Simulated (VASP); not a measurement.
# Shielding tensors and field gradients of PNF2, part 4 of 5

Wanted: the shieldings and field gradients at the nuclei of PNF2. The cell has space group Cmc2_1. The start is a cell from a database of measured crystal structures.

VASP 6.6.1, plane waves and PAW; the level of theory is named at each step.

So far. Step 2 (Ground state): The cell has a gap of 5.99 eV on this mesh and a pressure of +23.5 GPa, which holds the misfit of the given cell and coordinates with this functional, and any error of cutoff, mesh and data sets. Forces of up to 5.0 eV/Å remain in these settings, so the given coordinates are far from this level's minimum.

## 4. Another functional, PAW release PBE 64

This step: chemical shifts by linear response (GIPAW), PBEsol; plane waves and PAW (P, F, N) (VASP 6.6.1).

The functional is changed, to see how much the shieldings depend on it.

INCAR reads:

```
SYSTEM = PNF2
PREC = Accurate
ENCUT = 560
EDIFF = 1E-09
NELM = 100
ISMEAR = 0
SIGMA = 0.01
LREAL = .FALSE.
ALGO = Normal
GGA = PS
NBANDS = 32
LWAVE = .FALSE.
LCHARG = .FALSE.
KPAR = 4
LCHIMAG = .TRUE.
LEFG = .TRUE.
DQ = 0.001
ICHIBARE = 1
LNMR_SYM_RED = .TRUE.
```

POSCAR reads:

```
PNF2
1.0
    4.3450000000     -2.6900000000      0.0000000000
    4.3450000000      2.6900000000      0.0000000000
    0.0000000000      0.0000000000      4.8600000000
P F N
2 4 2
Direct
    0.8710000000      0.1290000000      0.5000000000
    0.1290000000      0.8710000000      0.0000000000
    0.8260000000      0.4240000000      0.4320000000
    0.1740000000      0.5760000000      0.9320000000
    0.5760000000      0.1740000000      0.4320000000
    0.4240000000      0.8260000000      0.9320000000
    0.0850000000      0.9150000000      0.2970000000
    0.9150000000      0.0850000000      0.7970000000
```

KPOINTS reads:

```
Automatic mesh
0
Gamma
6 6 4
0 0 0
```

PAW data sets: P, F and N (PBE family, release 64).

The run is started by

```bash
$ mpirun -np 4 vasp_std
```

What it wrote:

```text
[banner, memory and clock lines left out]
running    4 mpi-ranks, on    1 nodes
 distrk:  each k-point on    1 cores,    4 groups
 distr:  one band on    1 cores,    1 groups

 POSCAR found type information on POSCAR P F N
 POSCAR found :  3 types and       8 ions
 [... a notice as in an earlier step ...]

 LDA part: xc-table for (Slater+PW92), standard interpolation
 POSCAR, INCAR and KPOINTS ok, starting setup
 FFT: planning ... GRIDC
 FFT: planning ... GRID_SOFT
 FFT: planning ... GRID
 WAVECAR not read
 entering main loop
       N       E                     dE             d eps       ncg     rms          rms(c)
DAV:   1     0.349179428361E+03    0.34918E+03   -0.27277E+04  2496   0.148E+03
DAV:   2    -0.357728423073E+02   -0.38495E+03   -0.37580E+03  3312   0.352E+02
DAV:   3    -0.562326797456E+02   -0.20460E+02   -0.20388E+02  3112   0.865E+01
DAV:   4    -0.564648756411E+02   -0.23220E+00   -0.23204E+00  3056   0.103E+01
DAV:   5    -0.564685679112E+02   -0.36923E-02   -0.36916E-02  3112   0.124E+00    0.355E+01
DAV:   6    -0.494923755429E+02    0.69762E+01   -0.18971E+01  2912   0.263E+01    0.189E+01
DAV:   7    -0.493744455910E+02    0.11793E+00   -0.28501E+00  3136   0.935E+00    0.519E+00
DAV:   8    -0.493255296760E+02    0.48916E-01   -0.26154E-01  2864   0.307E+00    0.237E+00
DAV:   9    -0.493218827009E+02    0.36470E-02   -0.29022E-02  3088   0.123E+00    0.257E-01
DAV:  10    -0.493226951108E+02   -0.81241E-03   -0.48944E-03  3056   0.411E-01    0.151E-01
DAV:  11    -0.493229666075E+02   -0.27150E-03   -0.84290E-04  3112   0.219E-01    0.688E-02
DAV:  12    -0.493230634446E+02   -0.96837E-04   -0.18422E-04  3088   0.903E-02    0.207E-02
DAV:  13    -0.493230613493E+02    0.20952E-05   -0.50175E-05  3024   0.495E-02    0.941E-03
DAV:  14    -0.493230632851E+02   -0.19358E-05   -0.70676E-06  3048   0.173E-02    0.385E-03
DAV:  15    -0.493230635275E+02   -0.24236E-06   -0.65690E-07  3120   0.557E-03    0.144E-03
DAV:  16    -0.493230636113E+02   -0.83790E-07   -0.19489E-07  2976   0.280E-03    0.685E-04
DAV:  17    -0.493230636061E+02    0.51514E-08   -0.92035E-09  3112   0.713E-04    0.410E-04
DAV:  18    -0.493230636072E+02   -0.10386E-08   -0.87486E-09  3024   0.559E-04    0.111E-04
DAV:  19    -0.493230636054E+02    0.17126E-08   -0.11835E-09  2352   0.253E-04    0.610E-05
DAV:  20    -0.493230636055E+02   -0.72760E-11   -0.30919E-10  1928   0.998E-05
ion   1
     0.0000000     0.0000000    -0.1995235     4.0548668     0.0000000    -2.0877746
     0.0000365     0.0000000    -0.1995235     4.0548668     0.0000000    -2.0877746
     0.0000503     0.0000000    -0.1995235     4.0548668     0.0000000    -2.0877746
     0.0000692     0.0000000    -0.1995235     4.0548668     0.0000000    -2.0877746
     0.0000953     0.0000000    -0.1995235     4.0548668     0.0000000    -2.0877746

     0.0000000     0.0000000    12.0141591    65.3190987     0.0000000   -23.8221451
     0.0000365     0.0000000    12.0141295    65.3189509     0.0000000   -23.8220931
     0.0000503     0.0000000    12.0141113    65.3188602     0.0000000   -23.8220613
     0.0000692     0.0000000    12.0140811    65.3187093     0.0000000   -23.8220081
     0.0000953     0.0000000    12.0140311    65.3184598     0.0000000   -23.8219204

ion   2
     0.0000000     0.0000000     0.1995235     4.0548668     0.0000000    -2.0877746
     0.0000365     0.0000000     0.1995235     4.0548668     0.0000000    -2.0877746
     0.0000503     0.0000000     0.1995235     4.0548668     0.0000000    -2.0877746
     0.0000692     0.0000000     0.1995235     4.0548668     0.0000000    -2.0877746
     0.0000953     0.0000000     0.1995235     4.0548668     0.0000000    -2.0877746

     0.0000000     0.0000000   -12.0141591    65.3190987     0.0000000   -23.8221451
     0.0000365     0.0000000   -12.0141295    65.3189509     0.0000000   -23.8220931
     0.0000503     0.0000000   -12.0141113    65.3188602     0.0000000   -23.8220613
     0.0000692     0.0000000   -12.0140811    65.3187093     0.0000000   -23.8220081
     0.0000953     0.0000000   -12.0140311    65.3184598     0.0000000   -23.8219204

ion   3
     0.0000000   -15.4676130     5.3519143     8.3145541     5.3674022    -0.3757457
     0.0000310   -15.4676129     5.3519142     8.3145540     5.3674022    -0.3757457
     0.0000427   -15.4676127     5.3519141     8.3145539     5.3674021    -0.3757457
     0.0000588   -15.4676124     5.3519140     8.3145538     5.3674020    -0.3757457
     0.0000810   -15.4676119     5.3519139     8.3145535     5.3674018    -0.3757457

     0.0000000   -75.5711649    25.4528883    40.4631815    26.5075125    -4.3607415
     0.0000310   -75.5711339    25.4528779    40.4631649    26.5075015    -4.3607394
     0.0000427   -75.5711135    25.4528711    40.4631539    26.5074943    -4.3607381
     0.0000588   -75.5710787    25.4528595    40.4631354    26.5074821    -4.3607358
     0.0000810   -75.5710206    25.4528400    40.4631043    26.5074617    -4.3607319

ion   4
     0.0000000   -15.4676130    -5.3519143     8.3145541    -5.3674022    -0.3757457
     0.0000310   -15.4676129    -5.3519142     8.3145540    -5.3674022    -0.3757457
     0.0000427   -15.4676127    -5.3519141     8.3145539    -5.3674021    -0.3757457
     0.0000588   -15.4676124    -5.3519140     8.3145538    -5.3674020    -0.3757457
     0.0000810   -15.4676119    -5.3519139     8.3145535    -5.3674018    -0.3757457

     0.0000000   -75.5711649   -25.4528883    40.4631815   -26.5075125    -4.3607415
     0.0000310   -75.5711339   -25.4528779    40.4631649   -26.5075015    -4.3607394
     0.0000427   -75.5711135   -25.4528711    40.4631539   -26.5074943    -4.3607381
     0.0000588   -75.5710787   -25.4528595    40.4631354   -26.5074821    -4.3607358
     0.0000810   -75.5710206   -25.4528400    40.4631043   -26.5074617    -4.3607319

ion   5
     0.0000000    15.4676130     5.3519143     8.3145541    -5.3674022    -0.3757457
     0.0000310    15.4676129     5.3519142     8.3145540    -5.3674022    -0.3757457
     0.0000427    15.4676127     5.3519141     8.3145539    -5.3674021    -0.3757457
     0.0000588    15.4676124     5.3519140     8.3145538    -5.3674020    -0.3757457
     0.0000810    15.4676119     5.3519139     8.3145535    -5.3674018    -0.3757457

     0.0000000    75.5711649    25.4528883    40.4631815   -26.5075125    -4.3607415
     0.0000310    75.5711339    25.4528779    40.4631649   -26.5075015    -4.3607394
     0.0000427    75.5711135    25.4528711    40.4631539   -26.5074943    -4.3607381
     0.0000588    75.5710787    25.4528595    40.4631354   -26.5074821    -4.3607358
     0.0000810    75.5710206    25.4528400    40.4631043   -26.5074617    -4.3607319

ion   6
[...]
RMM:   4    -0.158378691619E+03   -0.82951E-02   -0.17515E-02  4640   0.432E-01
RMM:   5    -0.158379467883E+03   -0.77626E-03   -0.11258E-03  4655   0.103E-01
RMM:   6    -0.158379522138E+03   -0.54255E-04   -0.12446E-04  4596   0.275E-02
RMM:   7    -0.158379528049E+03   -0.59113E-05   -0.90529E-06  4365   0.735E-03
RMM:   8    -0.158379528506E+03   -0.45625E-06   -0.10342E-06  4112   0.209E-03
RMM:   9    -0.158379528558E+03   -0.52693E-07   -0.80999E-08  3346   0.612E-04
RMM:  10    -0.158379528563E+03   -0.47579E-08   -0.11656E-08  2695   0.206E-04
RMM:  11    -0.158379528564E+03   -0.53325E-09   -0.78935E-10  2245   0.897E-05
BDIR= 3  IDIR= 1  IQ=  0
DAV:   1    -0.922316108504E+03   -0.92232E+03   -0.31814E-11  1864   0.393E-05
DAV:   2    -0.922316108504E+03    0.10061E-09   -0.92517E-12  1840   0.113E-05
       N       E                     dE             d eps       ncg     rms
RMM:   1    -0.154630362169E+03   -0.15463E+03   -0.19315E+02  3983   0.675E+01
RMM:   2    -0.158156806714E+03   -0.35264E+01   -0.67034E+00  4558   0.114E+01
RMM:   3    -0.158370185136E+03   -0.21338E+00   -0.22782E-01  4620   0.192E+00
RMM:   4    -0.158378469195E+03   -0.82841E-02   -0.17499E-02  4635   0.432E-01
RMM:   5    -0.158379244690E+03   -0.77549E-03   -0.11243E-03  4642   0.103E-01
RMM:   6    -0.158379298867E+03   -0.54177E-04   -0.12432E-04  4569   0.275E-02
RMM:   7    -0.158379304771E+03   -0.59042E-05   -0.90403E-06  4335   0.734E-03
RMM:   8    -0.158379305227E+03   -0.45513E-06   -0.10312E-06  4074   0.209E-03
RMM:   9    -0.158379305279E+03   -0.52587E-07   -0.80842E-08  3313   0.611E-04
RMM:  10    -0.158379305284E+03   -0.47469E-08   -0.11628E-08  2658   0.206E-04
RMM:  11    -0.158379305284E+03   -0.53228E-09   -0.78804E-10  2204   0.896E-05
BDIR= 3  IDIR= 1  IQ=  1
DAV:   1    -0.922317701015E+03   -0.92232E+03   -0.48864E-02  2800   0.116E+00
DAV:   2    -0.922317922518E+03   -0.22150E-03   -0.22150E-03  3032   0.280E-01
DAV:   3    -0.922317924830E+03   -0.23115E-05   -0.23114E-05  3032   0.270E-02
DAV:   4    -0.922317924878E+03   -0.48824E-07   -0.48732E-07  3000   0.393E-03
DAV:   5    -0.922317924880E+03   -0.13807E-08   -0.14610E-08  2872   0.588E-04
DAV:   6    -0.922317924880E+03   -0.45816E-10   -0.43782E-10  2168   0.114E-04
       N       E                     dE             d eps       ncg     rms
RMM:   1    -0.154630154535E+03   -0.15463E+03   -0.19314E+02  3983   0.675E+01
RMM:   2    -0.158155793824E+03   -0.35256E+01   -0.67009E+00  4558   0.114E+01
RMM:   3    -0.158369064943E+03   -0.21327E+00   -0.22760E-01  4621   0.192E+00
RMM:   4    -0.158377337999E+03   -0.82731E-02   -0.17484E-02  4640   0.432E-01
RMM:   5    -0.158378112740E+03   -0.77474E-03   -0.11228E-03  4655   0.103E-01
RMM:   6    -0.158378166888E+03   -0.54148E-04   -0.12463E-04  4597   0.275E-02
RMM:   7    -0.158378172743E+03   -0.58551E-05   -0.88763E-06  4363   0.731E-03
RMM:   8    -0.158378173193E+03   -0.45050E-06   -0.10181E-06  4113   0.209E-03
RMM:   9    -0.158378173247E+03   -0.53345E-07   -0.82938E-08  3336   0.615E-04
RMM:  10    -0.158378173252E+03   -0.49304E-08   -0.12210E-08  2693   0.208E-04
RMM:  11    -0.158378173252E+03   -0.54041E-09   -0.78852E-10  2249   0.900E-05
BDIR= 3  IDIR= 2  IQ= -1
DAV:   1    -0.922315131381E+03   -0.92232E+03   -0.44853E-02  2944   0.116E+00
DAV:   2    -0.922315370813E+03   -0.23943E-03   -0.23943E-03  3048   0.294E-01
DAV:   3    -0.922315373450E+03   -0.26375E-05   -0.26376E-05  3088   0.287E-02
DAV:   4    -0.922315373511E+03   -0.60730E-07   -0.60700E-07  3056   0.423E-03
DAV:   5    -0.922315373513E+03   -0.21223E-08   -0.21140E-08  3064   0.662E-04
DAV:   6    -0.922315373513E+03   -0.87198E-10   -0.64055E-10  2296   0.116E-04
       N       E                     dE             d eps       ncg     rms
RMM:   1    -0.155388174804E+03   -0.15539E+03   -0.17666E+02  4016   0.663E+01
RMM:   2    -0.158086111284E+03   -0.26979E+01   -0.58051E+00  4527   0.105E+01
RMM:   3    -0.158265559083E+03   -0.17945E+00   -0.20570E-01  4635   0.197E+00
RMM:   4    -0.158272742477E+03   -0.71834E-02   -0.14675E-02  4660   0.407E-01
RMM:   5    -0.158273400401E+03   -0.65792E-03   -0.10049E-03  4656   0.972E-02
RMM:   6    -0.158273449738E+03   -0.49337E-04   -0.10895E-04  4680   0.258E-02
RMM:   7    -0.158273455053E+03   -0.53155E-05   -0.82057E-06  4354   0.693E-03
RMM:   8    -0.158273455498E+03   -0.44472E-06   -0.10336E-06  4018   0.204E-03
RMM:   9    -0.158273455549E+03   -0.50688E-07   -0.78983E-08  3279   0.580E-04
RMM:  10    -0.158273455553E+03   -0.41962E-08   -0.98619E-09  2639   0.197E-04
RMM:  11    -0.158273455553E+03   -0.49397E-09   -0.73102E-10  2232   0.870E-05
BDIR= 3  IDIR= 2  IQ=  0
DAV:   1    -0.922316108504E+03   -0.92232E+03   -0.31527E-11  1864   0.393E-05
DAV:   2    -0.922316108504E+03   -0.85720E-10   -0.26439E-12  1840   0.113E-05
       N       E                     dE             d eps       ncg     rms
RMM:   1    -0.155386320207E+03   -0.15539E+03   -0.17666E+02  4017   0.663E+01
RMM:   2    -0.158083368679E+03   -0.26970E+01   -0.58031E+00  4528   0.105E+01
RMM:   3    -0.158262783301E+03   -0.17941E+00   -0.20567E-01  4632   0.197E+00
RMM:   4    -0.158269968597E+03   -0.71853E-02   -0.14684E-02  4652   0.407E-01
RMM:   5    -0.158270626934E+03   -0.65834E-03   -0.10053E-03  4648   0.972E-02
RMM:   6    -0.158270676311E+03   -0.49378E-04   -0.10908E-04  4658   0.258E-02
RMM:   7    -0.158270681632E+03   -0.53208E-05   -0.82097E-06  4338   0.693E-03
RMM:   8    -0.158270682077E+03   -0.44498E-06   -0.10347E-06  3987   0.204E-03
RMM:   9    -0.158270682128E+03   -0.50694E-07   -0.78827E-08  3243   0.580E-04
RMM:  10    -0.158270682132E+03   -0.41994E-08   -0.98828E-09  2609   0.197E-04
RMM:  11    -0.158270682133E+03   -0.49423E-09   -0.72949E-10  2201   0.871E-05
BDIR= 3  IDIR= 2  IQ=  1
DAV:   1    -0.922316602061E+03   -0.92232E+03   -0.44853E-02  2928   0.116E+00
DAV:   2    -0.922316841544E+03   -0.23948E-03   -0.23948E-03  3064   0.294E-01
DAV:   3    -0.922316844181E+03   -0.26377E-05   -0.26377E-05  3056   0.287E-02
DAV:   4    -0.922316844243E+03   -0.61954E-07   -0.61867E-07  3064   0.427E-03
DAV:   5    -0.922316844246E+03   -0.21558E-08   -0.21679E-08  3048   0.670E-04
DAV:   6    -0.922316844246E+03   -0.15609E-09   -0.63842E-10  2304   0.116E-04
       N       E                     dE             d eps       ncg     rms
RMM:   1    -0.155383578523E+03   -0.15538E+03   -0.17665E+02  4017   0.663E+01
RMM:   2    -0.158079748251E+03   -0.26962E+01   -0.58012E+00  4528   0.105E+01
RMM:   3    -0.158259132757E+03   -0.17938E+00   -0.20565E-01  4635   0.197E+00
RMM:   4    -0.158266320418E+03   -0.71877E-02   -0.14693E-02  4660   0.407E-01
RMM:   5    -0.158266979243E+03   -0.65883E-03   -0.10059E-03  4658   0.972E-02
RMM:   6    -0.158267028671E+03   -0.49428E-04   -0.10923E-04  4680   0.258E-02
RMM:   7    -0.158267033999E+03   -0.53275E-05   -0.82159E-06  4356   0.693E-03
RMM:   8    -0.158267034444E+03   -0.44545E-06   -0.10367E-06  4017   0.204E-03
RMM:   9    -0.158267034495E+03   -0.50581E-07   -0.77462E-08  3269   0.580E-04
RMM:  10    -0.158267034499E+03   -0.43014E-08   -0.10148E-08  2638   0.199E-04
RMM:  11    -0.158267034500E+03   -0.51546E-09   -0.79352E-10  2235   0.881E-05
       N       E                     dE             d eps       ncg     rms
RLQ:   1    -0.213691252193E+01   -0.21369E+01   -0.29637E+00  3711   0.914E+00
RLQ:   2    -0.223251821703E+01   -0.95606E-01   -0.11843E-01  4549   0.123E+00
RLQ:   3    -0.223641673122E+01   -0.38985E-02   -0.56136E-03  4595   0.225E-01
RLQ:   4    -0.223666280279E+01   -0.24607E-03   -0.46165E-04  4647   0.517E-02
RLQ:   5    -0.223668279278E+01   -0.19990E-04   -0.37881E-05  4655   0.133E-02
RLQ:   6    -0.223668491959E+01   -0.21268E-05   -0.40498E-06  4191   0.359E-03
RLQ:   7    -0.223668512087E+01   -0.20128E-06   -0.44567E-07  3710   0.106E-03
RLQ:   8    -0.223668514421E+01   -0.23341E-07   -0.40313E-08  2858   0.311E-04
RLQ:   9    -0.223668514620E+01   -0.19824E-08   -0.41824E-09  2326   0.122E-04
RLQ:  10    -0.223668514646E+01   -0.26764E-09   -0.43685E-10  1952   0.701E-05
```

Wall time 11 min (4 MPI ranks of Intel Xeon 6975P-C (Granite Rapids), shared host); peak memory 3.2 GiB.

(Part 4 of 5 ends here.)

[Lines on the potential files, build, host, timing and source positions are cut from VASP's logs without a mark.]

[Logs are printed without paths, hosts, clocks, repeated set-up lines and the standing remarks that a program may print on its own settings, such as how far it seeks lower states.]

[Hosts, paths, dates, database ids (printed as entryN), source tags and the programs' standing remarks are cut or masked in the printed files.]
